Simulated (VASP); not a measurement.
# TaBeB (P-6m2) in VASP: a series of runs

The runs below take TaBeB through single point, with r2SCAN.

Program: VASP 6.6.1. These are calculated values, not measurements. Logs are shortened: lines on timing, memory, paths and dates and some standing lists are left out, and cuts for length are marked.

### 1 The cell of the first run

The structure is hexagonal, space group P-6m2 (No. 187). The conventional cell has a = 3.100 Å, b = 3.100 Å, c = 3.332 Å, α = 90.00°, β = 90.00°, γ = 120.00°. Within 3.2 Å of Ta (site symmetry -6m2) lie 6 Be at 2.45 Å and 6 B at 2.45 Å and 6 Ta at 3.10 Å. Within 2.4 Å of Be (site symmetry -6m2) lie 3 B at 1.79 Å. Within 2.4 Å of B (site symmetry -6m2) lie 3 Be at 1.79 Å.

### 2 Single point, r2SCAN (biaxial strain in the a-b plane: -4.5 %)

Contents of POSCAR:

```
TaBeB
1.0
    3.1003176449      0.0000000000      0.0000000000
   -1.5501588225      2.6849538403      0.0000000000
    0.0000000000      0.0000000000      3.3319190087
Ta Be B
1 1 1
Direct
    0.3333333333      0.6666666667      0.0000000000
    0.6666666667      0.3333333333      0.5000000000
    0.0000000000      0.0000000000      0.5000000000
```

Contents of INCAR.step1:

```
  PREC = Accurate
  ENCUT = 520
  ISMEAR = 0
  SIGMA = 0.1
  LREAL = F
  LASPH = T
  NELM = 60
  NBANDS = 15
  GGA = PE
  ALGO = Normal
  EDIFF = 1E-4
  LWAVE = T
  LCHARG = F
```

Contents of INCAR.step2:

```
  PREC = Accurate
  ENCUT = 520
  EDIFF = 1E-7
  ISMEAR = 0
  SIGMA = 0.1
  LREAL = F
  LASPH = T
  NELM = 60
  ALGO = Normal
  ISIF = 2
  LWAVE = F
  LCHARG = F
  METAGGA = R2SCAN
  LMIXTAU = T
  NBANDS = 15
  ISTART = 1
```

Contents of KPOINTS:

```
regular mesh
0
Gamma
  15 15 14
```

Potentials or basis: VASP PAW PBE potentials, release 64 (Ta_pv, Be, B).

Run with:

```console
$ cat potpaw_PBE.64/Ta_pv/POTCAR potpaw_PBE.64/Be/POTCAR potpaw_PBE.64/B/POTCAR > POTCAR
$ cp INCAR.step1 INCAR
$ mpirun -np 1 vasp_std > vasp.out
$ cp INCAR.step2 INCAR
$ mpirun -np 1 vasp_std > vasp.out
```

OUTCAR:

```text
PREC = Accurate
   ENCUT = 520
   EDIFF = 1E-7
   ISMEAR = 0
   LREAL = F
   LASPH = T
   NELM = 60
   ISIF = 2
   METAGGA = R2SCAN
   ISTART = 1

 ion  position               nearest neighbor table
   1  0.333  0.667  0.000-   2 2.45   2 2.45   2 2.45   2 2.45   3 2.45   3 2.45   3 2.45   3 2.45
                             3 2.45   3 2.45   2 2.45   2 2.45
   2  0.667  0.333  0.500-   3 1.79   3 1.79   3 1.79   1 2.45   1 2.45   1 2.45   1 2.45   1 2.45
                             1 2.45
   3  0.000  0.000  0.500-   2 1.79   2 1.79   2 1.79   1 2.45   1 2.45   1 2.45   1 2.45   1 2.45
                             1 2.45

  LATTYP: Found a hexagonal cell.
 ALAT       =     3.1003176449
 C/A-ratio  =     1.0747024629

  Lattice vectors:

 A1 = (   3.1003176449,   0.0000000000,   0.0000000000)
 A2 = (  -1.5501588225,   2.6849538403,   0.0000000000)
 A3 = (   0.0000000000,   0.0000000000,   3.3319190087)

Analysis of symmetry for initial positions (statically):
=====================================================================
 Subroutine PRICEL returns:
 Original cell was already a primitive cell.

 Routine SETGRP: Setting up the symmetry group for a
 hexagonal supercell.

 Subroutine GETGRP returns: Found 12 space group operations
 (whereof 12 operations were pure point group operations)
 out of a pool of 24 trial point group operations.

The static configuration has the point symmetry D_3h.

Analysis of symmetry for dynamics (positions and initial velocities):
=====================================================================
 Subroutine PRICEL returns:
 Original cell was already a primitive cell.

 Routine SETGRP: Setting up the symmetry group for a
 hexagonal supercell.

 Subroutine GETGRP returns: Found 12 space group operations
 (whereof 12 operations were pure point group operations)
 out of a pool of 24 trial point group operations.

The dynamic configuration has the point symmetry D_3h.

 Subroutine INISYM returns: Found 12 space group operations
 (whereof 12 operations are pure point group operations),
 and found     1 'primitive' translations

----------------------------------------------------------------------------------------

                                     Primitive cell

  volume of cell :      27.7356

  direct lattice vectors                    reciprocal lattice vectors
     3.100317645  0.000000000  0.000000000     0.322547595  0.186222941  0.000000000
    -1.550158823  2.684953840  0.000000000     0.000000000  0.372445882  0.000000000
     0.000000000  0.000000000  3.331919009     0.000000000  0.000000000  0.300127343

  length of vectors
     3.100317645  3.100317645  3.331919009     0.372445882  0.372445882  0.300127343

  position of ions in fractional coordinates (direct lattice)
     0.333333333  0.666666667  0.000000000
     0.666666667  0.333333333  0.500000000
     0.000000000  0.000000000  0.500000000

  ion indices of the primitive-cell ions
   primitive index   ion index
                 1           1
                 2           2
                 3           3

----------------------------------------------------------------------------------------

 KPOINTS: regular mesh

Automatic generation of k-mesh.
 Grid dimensions read from file:
 generate k-points for:   15   15   14

 Generating k-lattice:

  Cartesian coordinates                     Fractional coordinates (reciprocal lattice)
     0.021503173  0.012414863  0.000000000     0.066666667 -0.000000000  0.000000000
     0.000000000  0.024829725  0.000000000     0.000000000  0.066666667  0.000000000
     0.000000000  0.000000000  0.021437667     0.000000000  0.000000000  0.071428571

  Length of vectors
     0.024829725  0.024829725  0.021437667

  Shift w.r.t. Gamma in fractional coordinates (k-lattice)
     0.000000000  0.000000000  0.000000000

 Subroutine IBZKPT returns following result:
 ===========================================

 Found    216 irreducible k-points:

 Following reciprocal coordinates:
            Coordinates               Weight
  0.000000  0.000000  0.000000      1.000000
  0.066667 -0.000000  0.000000      6.000000
  0.133333  0.000000  0.000000      6.000000
  0.200000  0.000000  0.000000      6.000000
  0.266667  0.000000  0.000000      6.000000
  0.333333  0.000000  0.000000      6.000000
[... 16 lines left out ...]
  0.333333  0.200000  0.000000     12.000000
  0.400000  0.200000  0.000000      6.000000
 [... further k-points ...]
   k-points           NKPTS =    216   k-points in BZ     NKDIM =    216   number of bands    NBANDS=     15
   number of dos      NEDOS =    301   number of ions     NIONS =      3
   total plane-waves  NPLWV =  16128
   dimension x,y,z NGX =    24 NGY =   24 NGZ =   28
   dimension x,y,z NGXF=    48 NGYF=   48 NGZF=   56
   ions per type =               1   1   1
   NGX,Y,Z   is equivalent  to a cutoff of  12.87, 12.87, 13.97 a.u.
   NGXF,Y,Z  is equivalent  to a cutoff of  25.74, 25.74, 27.94 a.u.
 SYSTEM =  unknown system
   PREC   = accura    normal or accurate (medium, high low for compatibility)
   ISTART =      1    job   : 0-new  1-cont  2-samecut
   ICHARG =      0    charge: 1-file 2-atom 10-const
   ISPIN  =      1    spin polarized calculation?
   LNONCOLLINEAR =      F non collinear calculations
   LSORBIT =      F    spin-orbit coupling
   LASPH  =      T    aspherical Exc in radial PAW
   ENCUT  =  520.0 eV  38.22 Ry    6.18 a.u.   5.76  5.76  6.20*2*pi/ulx,y,z
   NELM   =     60;   NELMIN=  2; NELMDL=  0     # of ELM steps
   EDIFF  = 0.1E-06   stopping-criterion for ELM
   LREAL  =      F    real-space projection
   EDIFFG = 0.1E-05   stopping-criterion for IOM
   NSW    =      0    number of steps for IOM
   IBRION =     -1    ionic relax: 0-MD 1-quasi-New 2-CG
   NFREE  =      0    steps in history (QN), initial steepest desc. (CG)
   ISIF   =      2    stress and relaxation
   ISYM   =      2    0-nonsym 1-usesym 2-fastsym
   POTIM  = 0.5000    time-step for ionic-motion
   TEBEG  =    0.0;   TEEND  =   0.0 temperature during run
   PSTRESS=    0.0 pullay stress
   NELECT =      16.0000    total number of electrons
   NUPDOWN=      -1.0000    fix difference up-down
   EMIN   =  10.00;   EMAX   =-10.00  energy-range for DOS
   EFERMI =   0.00;   METHOD = LEGACY
   ISMEAR =     0;   SIGMA  =   0.10  broadening in eV -4-tet -1-fermi 0-gaus
   EFERMI_NEDOS =   21; number of points for ismear=-14 and -15
   IALGO  =     38    algorithm
   IMIX   =      4    mixing-type and parameters
     AMIX     =   0.40;   BMIX     =  1.00
     AMIX_MAG =   1.60;   BMIX_MAG =  1.00
  volume/ion in A,a.u.               =       9.25        62.39
  Fermi-wavevector in a.u.,A,eV,Ry     =   1.362811  2.575340 25.269477  1.857254
  Thomas-Fermi vector in A             =   2.489268
   LORBIT       =      0    0 simple, 1 ext, 2 COOP (PROOUT), +10 PAW based schemes
   METAGGA = R2SCAN    functional components
   LHFCALC =     F    Hartree Fock is set to
   AEXX    =    0.0000 exact exchange contribution
   IVDW    =     0    specifies the selected vdW correction
   LEPSILON=     F    determine dielectric tensor
   LRPA    =     F    only Hartree local field effects (RPA)
 non-spin polarized calculation
 Gauss-broadening in eV      SIGMA  =   0.10
  energy-cutoff  :      520.00
  volume of cell :       27.74
 maximum number of plane-waves:       764
 NGX is ok and might be reduce to    24
   NGX = 11   NGY = 11   NGZ = 13

 number of electron      15.9999999 magnetization

 Free energy of the ion-electron system (eV)
  ---------------------------------------------------
  ext. energy  EPLUGINS =         0.00000000
  ---------------------------------------------------
  free energy    TOTEN  =       -62.15933729 eV

  energy without entropy =      -62.15812966  energy(sigma->0) =      -62.15873347

 E-fermi :   7.7705     XC(G=0): -13.9162

 val. band max:        7.7441701140   @ k =   0.3333   0.2000   0.0000
 cond. band min:       7.7816387676   @ k =   0.0667  -0.0000   0.2857
 fundamental gap:      0.0374686537
 Fermi energy:         7.7704825512

 k-point     1 :       0.0000    0.0000    0.0000
  band No.  band energies     occupation
      1     -27.9417      2.00000
      2     -27.5724      2.00000
      3     -27.5724      2.00000
      4      -5.3279      2.00000
      5       4.1846      2.00000
      6       5.2437      2.00000
      7       5.2437      2.00000
      8       6.3720      2.00000
      9      10.7787      0.00000
     10      10.7787      0.00000
     11      13.1183      0.00000
     12      13.1183      0.00000
     13      15.1668      0.00000
     14      15.7210      0.00000
     15      15.7210      0.00000

 k-point     2 :       0.0667   -0.0000    0.0000
  band No.  band energies     occupation
      1     -27.9373      2.00000
      2     -27.6009      2.00000
      3     -27.5789      2.00000
      4      -5.2256      2.00000
      5       4.2664      2.00000
      6       5.0267      2.00000
      7       5.3021      2.00000
      8       6.1755      2.00000
      9      10.7227      0.00000
     10      11.0485      0.00000
     11      12.6147      0.00000
     12      12.7741      0.00000
     13      15.2182      0.00000
     14      16.2965      0.00000
     15      16.4092      0.00000

 k-point     3 :       0.1333    0.0000    0.0000
  band No.  band energies     occupation
      1     -27.9248      2.00000
      2     -27.6808      2.00000
      3     -27.5973      2.00000
      4      -4.9275      2.00000
      5       4.4211      2.00000
      6       4.5228      2.00000
      7       5.4585      2.00000
      8       5.7149      2.00000
      9      10.5688      0.00000
     10      11.6670      0.00000
     11      11.6857      0.00000
     12      12.2061      0.00000
     13      15.6399      0.00000
     14      17.5664      0.00000
     15      17.5854      0.00000

 k-point     4 :       0.2000    0.0000    0.0000
  band No.  band energies     occupation
      1     -27.9064      2.00000
      2     -27.7967      2.00000
      3     -27.6243      2.00000
      4      -4.4583      2.00000
      5       3.6899      2.00000
      6       4.7571      2.00000
      7       5.1859      2.00000
      8       5.6594      2.00000
      9      10.3533      0.00000
     10      10.8748      0.00000
     11      11.8062      0.00000
     12      12.3405      0.00000
     13      16.1000      0.00000
     14      17.8118      0.00000
     15      18.9194      0.00000
[... 307 lines left out ...]
 k-point    22 :       0.2667    0.2000    0.0000
  band No.  band energies     occupation
      1     -28.0791      2.00000
      2     -27.8446      2.00000
      3     -27.8059      2.00000
      4      -2.2495      2.00000
      5       1.6088      2.00000
      6       3.3379      2.00000
      7       4.3989      2.00000
      8       7.4577      1.99999
      9       7.7936      0.74375
     10       9.6108      0.00000
     11      13.0792      0.00000
     12      15.5613      0.00000
     13      16.8841      0.00000
     14      18.1842      0.00000
     15      19.0202      0.00000

 k-point    23 :       0.3333    0.2000    0.0000
  band No.  band energies     occupation
      1     -28.1147      2.00000
      2     -27.8457      2.00000
      3     -27.8343      2.00000
      4      -1.5555      2.00000
      5       0.9753      2.00000
      6       2.9973      2.00000
      7       4.3925      2.00000
      8       7.3069      2.00000
      9       7.7442      1.29019
     10      10.1027      0.00000
     11      12.6448      0.00000
     12      15.7114      0.00000
     13      17.5002      0.00000
     14      19.0158      0.00000
     15      19.3534      0.00000

 k-point    24 :       0.4000    0.2000    0.0000
  band No.  band energies     occupation
      1     -28.1266      2.00000
      2     -27.8603      2.00000
      3     -27.8307      2.00000
      4      -1.1903      2.00000
      5       0.6252      2.00000
      6       2.8846      2.00000
      7       4.4013      2.00000
      8       7.1292      2.00000
      9       7.7882      0.80242
     10      10.6500      0.00000
     11      12.0874      0.00000
     12      15.7274      0.00000
     13      18.0265      0.00000
     14      19.0073      0.00000
     15      19.7214      0.00000

 [... further k-points ...]

------------------------ aborting loop because EDIFF is reached ----------------------------------------

  FORCE on cell =-STRESS in cart. coord.  units (eV):
  Direction    XX          YY          ZZ          XY          YZ          ZX
  --------------------------------------------------------------------------------------
  -------------------------------------------------------------------------------------
  Total        5.4940214      5.4940214     -0.3554457     -0.0000000      0.0000000      0.0000000
  in kB      317.3682492    317.3682492    -20.5327160     -0.0000000      0.0000000      0.0000000
  external PRESSURE =     204.7345941 kB  Pullay stress =       0.0000000 kB

 VOLUME and BASIS-vectors are now :
 -----------------------------------------------------------------------------
  energy-cutoff  :      520.00
  volume of cell :       27.74
      direct lattice vectors                 reciprocal lattice vectors
     3.100317645  0.000000000  0.000000000     0.322547595  0.186222941  0.000000000
    -1.550158823  2.684953840  0.000000000     0.000000000  0.372445882  0.000000000
     0.000000000  0.000000000  3.331919009     0.000000000  0.000000000  0.300127343

 POSITION                                       TOTAL-FORCE (eV/Angst)
 -----------------------------------------------------------------------------------
     -0.00000      1.78997      0.00000        -0.000000      0.000000      0.000000
      1.55016      0.89498      1.66596        -0.000000     -0.000000      0.000000
      0.00000      0.00000      1.66596         0.000000      0.000000      0.000000
 -----------------------------------------------------------------------------------
    total drift:                                0.000001     -0.000000     -0.000000

  FREE ENERGIE OF THE ION-ELECTRON SYSTEM (eV)
  ---------------------------------------------------
  free  energy   TOTEN  =       -62.1593372868 eV

  energy  without entropy=      -62.1581296552  energy(sigma->0) =      -62.15873347
```

It took 2 min on 1 thread of Intel Xeon 6975P-C (Granite Rapids), shared host; peak memory 0.23 GiB.

Results:

```yaml
Free_energy: -62.1593 eV
Pressure: 20.5 GPa
Band_gap_on_the_k_mesh: zero (band 8 reaches 8.45 eV, above the bottom of band 9 at 7.74 eV)
```

Stress tensor (GPa, compression positive):
```
31.74  0.00  0.00
 0.00 31.74  0.00
 0.00  0.00 -2.05
```

Caveat: the cell differs from its parent crystal (biaxial strain in the a-b plane: -4.5 %); the PAW data sets were made with another functional, which shifts forces and pressure a little; spin-orbit coupling is left out, which moves the levels of the heavy elements.

### 3 Single point, r2SCAN (biaxial strain in the a-b plane: -1.5 %, then relaxed in part)

Contents of POSCAR:

```
TaBeB
1.0
    3.1977098222      0.0000000000      0.0000000000
   -1.5988549111      2.7692979400      0.0000000000
    0.0000000000      0.0000000000      3.2685307658
Ta Be B
1 1 1
Direct
    0.3333333333      0.6666666667      0.0000000000
    0.6666666667      0.3333333333      0.5000000000
    0.0000000000      0.0000000000      0.5000000000
```

Contents of INCAR.step1:

```
PREC     = Accurate       # precision mode
ENCUT    = 520            # plane-wave cutoff, eV
ISMEAR   = 0              # smearing method
SIGMA    = 0.1            # smearing width, eV
LREAL    = False          # projectors in reciprocal space
LASPH    = True           # aspherical terms in the spheres
NELM     = 80             # most SCF steps
NBANDS   = 15             # bands
GGA      = PE             # functional
ALGO     = Normal         # electronic algorithm
EDIFF    = 1E-4           # SCF threshold, eV
LWAVE    = True           # write WAVECAR
LCHARG   = False          # write CHGCAR
```

Contents of INCAR.step2:

```
PREC     = Accurate       # precision mode
ENCUT    = 520            # plane-wave cutoff, eV
EDIFF    = 1E-6           # SCF threshold, eV
ISMEAR   = 0              # smearing method
SIGMA    = 0.1            # smearing width, eV
LREAL    = False          # projectors in reciprocal space
LASPH    = True           # aspherical terms in the spheres
NELM     = 80             # most SCF steps
ALGO     = Normal         # electronic algorithm
ISIF     = 2              # what is computed and relaxed
LWAVE    = False          # write WAVECAR
LCHARG   = True           # write CHGCAR
METAGGA  = R2SCAN         # meta-GGA
LMIXTAU  = True         
LELF     = True           # ELF
LVHAR    = True         
NBANDS   = 15             # bands
ISTART   = 1
```

KPOINTS is that of step 2.

Potentials or basis: VASP PAW PBE potentials, release 64 (Ta_pv, Be, B).

Run with:

```console
$ cat potpaw_PBE.64/Ta_pv/POTCAR potpaw_PBE.64/Be/POTCAR potpaw_PBE.64/B/POTCAR > POTCAR
$ cp INCAR.step1 INCAR
$ mpirun -np 1 vasp_std > vasp.out
$ cp INCAR.step2 INCAR
$ mpirun -np 1 vasp_std > vasp.out
```

Wall time 82 s (1 thread of Intel Xeon 6975P-C (Granite Rapids), shared host); peak memory 0.23 GiB.

It converged, with:

* Free energy: -62.3852 eV
* Pressure: 6.9 GPa
* Band gap on the k mesh: zero (band 8 reaches 7.96 eV, above the bottom of band 9 at 7.24 eV)

Stress tensor (GPa, compression positive):
```
9.96 0.00 0.00
0.00 9.96 0.00
0.00 0.00 0.71
```

Levels at points of the mesh, in eV from the Fermi level:
```csv
k point,band 6,band 7,band 8,band 9,band 10,band 11
"(0.00, 0.00, 0.00)",-2.71,-2.71,-0.76,2.90,2.90,5.34
"(0.00, 0.00, 0.50)",-0.81,-0.81,0.10,0.10,1.27,1.27
```

Caveat: the cell differs from its parent crystal (biaxial strain in the a-b plane: -1.5 %, then relaxed in part); the PAW data sets were made with another functional, which shifts forces and pressure a little; spin-orbit coupling is left out, which moves the levels of the heavy elements.
